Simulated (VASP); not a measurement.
# Ta2O5 (Pmmm) in VASP: a series of runs

Runs on Ta2O5. Level: PBEsol. Tasks: single point.

Program: VASP 6.6.1. These are calculated values, not measurements. Logs are shortened: lines on timing, memory, paths and dates and some standing lists are left out, and cuts for length are marked.

**1. The cell of the first run**

The structure is orthorhombic, space group Pmmm (No. 47). The conventional cell has a = 3.853 Å, b = 4.052 Å, c = 6.112 Å, α = 90.00°, β = 90.00°, γ = 90.00°. Within 2.7 Å of Ta (site symmetry mmm) lie 6 O at 2.03 to 2.22 Å. Ta (site symmetry mmm) has 6 O at 1.93 to 2.03 Å within 2.6 Å. Within 2.7 Å of O (site symmetry mmm) lie 2 Ta at 2.03 Å. O (site symmetry mm2) has 3 Ta at 1.96 to 2.22 Å and 1 O at 2.19 Å within 2.6 Å. O (site symmetry mmm) has 2 Ta at 2.03 Å and 8 O at 2.80 to 2.82 Å within 2.9 Å. O (site symmetry mmm) has 2 Ta at 1.93 Å within 2.6 Å.

**2. Single point, PBEsol (strain +0.050 along x and y, -0.050 along z)**

INCAR

```
PREC = Accurate
ENCUT = 520
EDIFF = 1E-6
ISMEAR = 0
SIGMA = 0.03
LREAL = F
LASPH = T
NELM = 60
ALGO = Normal
ISIF = 2
LWAVE = F
LCHARG = T
GGA = PS
LELF = T
LVHAR = T
NBANDS = 35
```

KPOINTS

```
regular mesh
0
Gamma
  10 10 6
```

POSCAR

```
Ta2O5
1.0
    3.8534843448      0.0000000000      0.0000000000
    0.0000000000      4.0520410291      0.0000000000
    0.0000000000      0.0000000000      6.1118082556
Ta O
2 5
Direct
    0.5000000000      0.0000000000      0.5000000000
    0.0000000000      0.0000000000      0.0000000000
    0.5000000000      0.5000000000      0.5000000000
    0.0000000000      0.0000000000      0.6792500376
    0.0000000000      0.5000000000      0.0000000000
    0.5000000000      0.0000000000      0.0000000000
    0.0000000000      0.0000000000      0.3207499624
```

Potentials or basis: VASP PAW PBE potentials, release 64 (Ta_pv, O).

Run with:

```
$ cat potpaw_PBE.64/Ta_pv/POTCAR potpaw_PBE.64/O/POTCAR > POTCAR
$ mpirun -np 1 vasp_std > vasp.out
```

OUTCAR:

```text
PREC = Accurate
   ENCUT = 520
   EDIFF = 1E-6
   ISMEAR = 0
   LREAL = F
   LASPH = T
   NELM = 60
   ISIF = 2
   GGA = PS

 ion  position               nearest neighbor table
   1  0.500  0.000  0.500-   3 2.03   3 2.03   7 2.22   4 2.22   4 2.22   7 2.22
   2  0.000  0.000  0.000-   6 1.93   6 1.93   7 1.96   4 1.96   5 2.03   5 2.03
   3  0.500  0.500  0.500-   1 2.03   1 2.03
   4  0.000  0.000  0.679-   2 1.96   1 2.22   1 2.22
   5  0.000  0.500  0.000-   2 2.03   2 2.03
   6  0.500  0.000  0.000-   2 1.93   2 1.93
   7  0.000  0.000  0.321-   2 1.96   1 2.22   1 2.22

  LATTYP: Found a simple orthorhombic cell.
 ALAT       =     3.8534843448
 B/A-ratio  =     1.0515265320
 C/A-ratio  =     1.5860472520

  Lattice vectors:

 A1 = (   3.8534843448,   0.0000000000,   0.0000000000)
 A2 = (   0.0000000000,   4.0520410291,   0.0000000000)
 A3 = (   0.0000000000,   0.0000000000,   6.1118082556)

Analysis of symmetry for initial positions (statically):
=====================================================================
 Subroutine PRICEL returns:
 Original cell was already a primitive cell.

 Routine SETGRP: Setting up the symmetry group for a
 simple orthorhombic supercell.

 Subroutine GETGRP returns: Found  8 space group operations
 (whereof  8 operations were pure point group operations)
 out of a pool of  8 trial point group operations.

The static configuration has the point symmetry D_2h.

Analysis of symmetry for dynamics (positions and initial velocities):
=====================================================================
 Subroutine PRICEL returns:
 Original cell was already a primitive cell.

 Routine SETGRP: Setting up the symmetry group for a
 simple orthorhombic supercell.

 Subroutine GETGRP returns: Found  8 space group operations
 (whereof  8 operations were pure point group operations)
 out of a pool of  8 trial point group operations.

The dynamic configuration has the point symmetry D_2h.

 Subroutine INISYM returns: Found  8 space group operations
 (whereof  8 operations are pure point group operations),
 and found     1 'primitive' translations

----------------------------------------------------------------------------------------

                                     Primitive cell

  volume of cell :      95.4327

  direct lattice vectors                    reciprocal lattice vectors
     3.853484345  0.000000000  0.000000000     0.259505401  0.000000000  0.000000000
     0.000000000  4.052041029  0.000000000     0.000000000  0.246789209  0.000000000
     0.000000000  0.000000000  6.111808256     0.000000000  0.000000000  0.163617698

  length of vectors
     3.853484345  4.052041029  6.111808256     0.259505401  0.246789209  0.163617698

  position of ions in fractional coordinates (direct lattice)
     0.500000000  0.000000000  0.500000000
     0.000000000  0.000000000  0.000000000
     0.500000000  0.500000000  0.500000000
     0.000000000  0.000000000  0.679250038
     0.000000000  0.500000000  0.000000000
     0.500000000  0.000000000  0.000000000
     0.000000000  0.000000000  0.320749962

  ion indices of the primitive-cell ions
   primitive index   ion index
                 1           1
                 2           2
                 3           3
                 4           4
                 5           5
                 6           6
                 7           7

----------------------------------------------------------------------------------------

 KPOINTS: regular mesh

Automatic generation of k-mesh.
 Grid dimensions read from file:
 generate k-points for:   10   10    6

 Generating k-lattice:

  Cartesian coordinates                     Fractional coordinates (reciprocal lattice)
     0.025950540  0.000000000  0.000000000     0.100000000  0.000000000  0.000000000
     0.000000000  0.024678921  0.000000000     0.000000000  0.100000000  0.000000000
     0.000000000  0.000000000  0.027269616     0.000000000  0.000000000  0.166666667

  Length of vectors
     0.025950540  0.024678921  0.027269616

  Shift w.r.t. Gamma in fractional coordinates (k-lattice)
     0.000000000  0.000000000  0.000000000

 Subroutine IBZKPT returns following result:
 ===========================================

 Found    144 irreducible k-points:

 Following reciprocal coordinates:
            Coordinates               Weight
  0.000000  0.000000  0.000000      1.000000
  0.100000  0.000000  0.000000      2.000000
  0.200000  0.000000  0.000000      2.000000
  0.300000  0.000000  0.000000      2.000000
  0.400000  0.000000  0.000000      2.000000
  0.500000  0.000000  0.000000      1.000000
[... 16 lines left out ...]
  0.400000  0.300000  0.000000      4.000000
  0.500000  0.300000  0.000000      2.000000
 [... further k-points ...]
   k-points           NKPTS =    144   k-points in BZ     NKDIM =    144   number of bands    NBANDS=     35
   number of dos      NEDOS =    301   number of ions     NIONS =      7
   total plane-waves  NPLWV =  43200
   dimension x,y,z NGX =    30 NGY =   30 NGZ =   48
   dimension x,y,z NGXF=    60 NGYF=   60 NGZF=   96
   ions per type =               2   5
   NGX,Y,Z   is equivalent  to a cutoff of  12.94, 12.31, 13.06 a.u.
   NGXF,Y,Z  is equivalent  to a cutoff of  25.89, 24.62, 26.11 a.u.
 SYSTEM =  unknown system
   PREC   = accura    normal or accurate (medium, high low for compatibility)
   ISTART =      0    job   : 0-new  1-cont  2-samecut
   ICHARG =      2    charge: 1-file 2-atom 10-const
   ISPIN  =      1    spin polarized calculation?
   LNONCOLLINEAR =      F non collinear calculations
   LSORBIT =      F    spin-orbit coupling
   LASPH  =      T    aspherical Exc in radial PAW
   ENCUT  =  520.0 eV  38.22 Ry    6.18 a.u.   7.16  7.53 11.36*2*pi/ulx,y,z
   NELM   =     60;   NELMIN=  2; NELMDL= -5     # of ELM steps
   EDIFF  = 0.1E-05   stopping-criterion for ELM
   LREAL  =      F    real-space projection
   EDIFFG = 0.1E-04   stopping-criterion for IOM
   NSW    =      0    number of steps for IOM
   IBRION =     -1    ionic relax: 0-MD 1-quasi-New 2-CG
   NFREE  =      0    steps in history (QN), initial steepest desc. (CG)
   ISIF   =      2    stress and relaxation
   ISYM   =      2    0-nonsym 1-usesym 2-fastsym
   POTIM  = 0.5000    time-step for ionic-motion
   TEBEG  =    0.0;   TEEND  =   0.0 temperature during run
   PSTRESS=    0.0 pullay stress
   NELECT =      52.0000    total number of electrons
   NUPDOWN=      -1.0000    fix difference up-down
   EMIN   =  10.00;   EMAX   =-10.00  energy-range for DOS
   EFERMI =   0.00;   METHOD = LEGACY
   ISMEAR =     0;   SIGMA  =   0.03  broadening in eV -4-tet -1-fermi 0-gaus
   EFERMI_NEDOS =   21; number of points for ismear=-14 and -15
   IALGO  =     38    algorithm
   IMIX   =      4    mixing-type and parameters
     AMIX     =   0.40;   BMIX     =  1.00
     AMIX_MAG =   1.60;   BMIX_MAG =  1.00
  volume/ion in A,a.u.               =      13.63        92.00
  Fermi-wavevector in a.u.,A,eV,Ry     =   1.337140  2.526828 24.326448  1.787943
  Thomas-Fermi vector in A             =   2.465712
   LORBIT       =      0    0 simple, 1 ext, 2 COOP (PROOUT), +10 PAW based schemes
   GGA     = PS    functional components
   LHFCALC =     F    Hartree Fock is set to
   AEXX    =    0.0000 exact exchange contribution
   IVDW    =     0    specifies the selected vdW correction
   LEPSILON=     F    determine dielectric tensor
   LRPA    =     F    only Hartree local field effects (RPA)
 non-spin polarized calculation
 Gauss-broadening in eV      SIGMA  =   0.03
  energy-cutoff  :      520.00
  volume of cell :       95.43
 maximum number of plane-waves:      2595
 NGX is ok and might be reduce to    30
   NGX = 15   NGY = 15   NGZ = 23

 number of electron      52.0000012 magnetization

 Free energy of the ion-electron system (eV)
  ---------------------------------------------------
  ext. energy  EPLUGINS =         0.00000000
  ---------------------------------------------------
  free energy    TOTEN  =       -67.95941828 eV

  energy without entropy =      -67.95908044  energy(sigma->0) =      -67.95924936

 E-fermi :   1.9261     XC(G=0): -10.4798

 val. band max:        1.9173715493   @ k =   0.5000   0.5000   0.0000
 cond. band min:       1.9320135729   @ k =   0.5000   0.0000   0.0000
 fundamental gap:      0.0146420236
 Fermi energy:         1.9260656422

 k-point     1 :       0.0000    0.0000    0.0000
  band No.  band energies     occupation
      1     -35.1336      2.00000
      2     -34.7464      2.00000
      3     -34.7072      2.00000
      4     -32.7904      2.00000
      5     -32.7354      2.00000
      6     -32.3645      2.00000
[... 27 lines left out ...]
     34       7.0767      0.00000
     35       7.7028      0.00000

 k-point     2 :       0.1000    0.0000    0.0000
  band No.  band energies     occupation
      1     -35.1325      2.00000
      2     -34.7461      2.00000
      3     -34.7139      2.00000
      4     -32.7901      2.00000
      5     -32.7496      2.00000
      6     -32.3639      2.00000
[... 27 lines left out ...]
     34       7.2101      0.00000
     35       7.3924      0.00000

 k-point     3 :       0.2000    0.0000    0.0000
  band No.  band energies     occupation
      1     -35.1296      2.00000
      2     -34.7454      2.00000
      3     -34.7312      2.00000
      4     -32.7895      2.00000
      5     -32.7864      2.00000
      6     -32.3625      2.00000
[... 27 lines left out ...]
     34       6.7359      0.00000
     35       7.6237      0.00000
[... 723 lines left out ...]
 k-point    23 :       0.4000    0.3000    0.0000
  band No.  band energies     occupation
      1     -35.1217      2.00000
      2     -34.7831      2.00000
      3     -34.7680      2.00000
      4     -32.8653      2.00000
      5     -32.7863      2.00000
      6     -32.4030      2.00000
[... 27 lines left out ...]
     34       8.4500      0.00000
     35      10.0385      0.00000

 k-point    24 :       0.5000    0.3000    0.0000
  band No.  band energies     occupation
      1     -35.1206      2.00000
      2     -34.7828      2.00000
      3     -34.7745      2.00000
      4     -32.8789      2.00000
      5     -32.7861      2.00000
      6     -32.4024      2.00000
[... 27 lines left out ...]
     34       8.6325      0.00000
     35      10.3776      0.00000

 [... further k-points ...]

------------------------ aborting loop because EDIFF is reached ----------------------------------------

  FORCE on cell =-STRESS in cart. coord.  units (eV):
  Direction    XX          YY          ZZ          XY          YZ          ZX
  --------------------------------------------------------------------------------------
  -------------------------------------------------------------------------------------
  Total      -12.7985122    -18.3936623      5.6163731      0.0000000      0.0000000      0.0000000
  in kB     -214.8685800   -308.8030905     94.2908132      0.0000000      0.0000000      0.0000000
  external PRESSURE =    -143.1269525 kB  Pullay stress =       0.0000000 kB

 VOLUME and BASIS-vectors are now :
 -----------------------------------------------------------------------------
  energy-cutoff  :      520.00
  volume of cell :       95.43
      direct lattice vectors                 reciprocal lattice vectors
     3.853484345  0.000000000  0.000000000     0.259505401  0.000000000  0.000000000
     0.000000000  4.052041029  0.000000000     0.000000000  0.246789209  0.000000000
     0.000000000  0.000000000  6.111808256     0.000000000  0.000000000  0.163617698

 POSITION                                       TOTAL-FORCE (eV/Angst)
 -----------------------------------------------------------------------------------
      1.92674      0.00000      3.05590         0.000000     -0.000000      0.000000
      0.00000      0.00000      0.00000         0.000000     -0.000000      0.000000
      1.92674      2.02602      3.05590         0.000000     -0.000000      0.000000
      0.00000      0.00000      4.15145        -0.000000      0.000000     -0.629360
      0.00000      2.02602      0.00000         0.000000     -0.000000      0.000000
      1.92674      0.00000      0.00000         0.000000     -0.000000      0.000000
      0.00000      0.00000      1.96036         0.000000     -0.000000      0.629360
 -----------------------------------------------------------------------------------
    total drift:                                0.000000     -0.000000      0.000000

  FREE ENERGIE OF THE ION-ELECTRON SYSTEM (eV)
  ---------------------------------------------------
  free  energy   TOTEN  =       -67.9594182830 eV

  energy  without entropy=      -67.9590804351  energy(sigma->0) =      -67.95924936
```

It took 13 min on 1 thread of Oxide Virtual Turin-like, shared host; peak memory 0.43 GiB.

What came out:

- Free energy: -67.9594 eV
- Pressure: -14.3 GPa
- Largest force: 0.629 eV/Å
- Band gap on the k mesh: 0.01 eV

Forces on the atoms (eV/Å):
```
Ta   0.000  0.000  0.000
Ta   0.000  0.000  0.000
O    0.000  0.000  0.000
O    0.000  0.000 -0.629
O    0.000  0.000  0.000
O    0.000  0.000  0.000
O    0.000  0.000  0.629
```

Stress tensor (GPa, compression positive):
```
-21.49   0.00   0.00
  0.00 -30.88   0.00
  0.00   0.00   9.43
```

Levels at points of the mesh, in eV from the valence-band top:
```
           k point  band 23  band 24  band 25  band 26  band 27  band 28  band 29  band 30
(0.00, 0.00, 0.00)    -1.22    -0.91    -0.56    -0.52     0.07     0.51     0.78     1.99
(0.50, 0.00, 0.00)    -1.89    -1.34    -1.25    -0.86     0.01     0.02     2.05     2.47
(0.00, 0.50, 0.00)    -2.27    -2.09    -0.95    -0.50     0.26     2.03     3.02     3.02
(0.50, 0.50, 0.00)    -1.75    -1.63    -0.47     0.00     0.02     2.47     2.68     3.60
(0.00, 0.00, 0.50)    -2.09    -0.97    -0.95    -0.53     0.53     1.08     1.17     2.04
(0.50, 0.00, 0.50)    -2.36    -1.11    -1.10    -0.84     0.13     0.74     1.20     2.25
(0.00, 0.50, 0.50)    -2.35    -2.12    -1.68    -0.96     1.31     2.82     3.02     3.04
(0.50, 0.50, 0.50)    -2.81    -2.32    -0.71     0.00     0.80     2.30     2.72     3.50
```

Caveat: the cell differs from its parent crystal (strain +0.050 along x and y, -0.050 along z); the stress differs along the axes, from -31 to 9 GPa; the PAW data sets were made with another functional, which shifts forces and pressure a little; spin-orbit coupling is left out, which moves the levels of the heavy elements. A k mesh can miss the band edges.

(Part 1 of 2 ends here.)
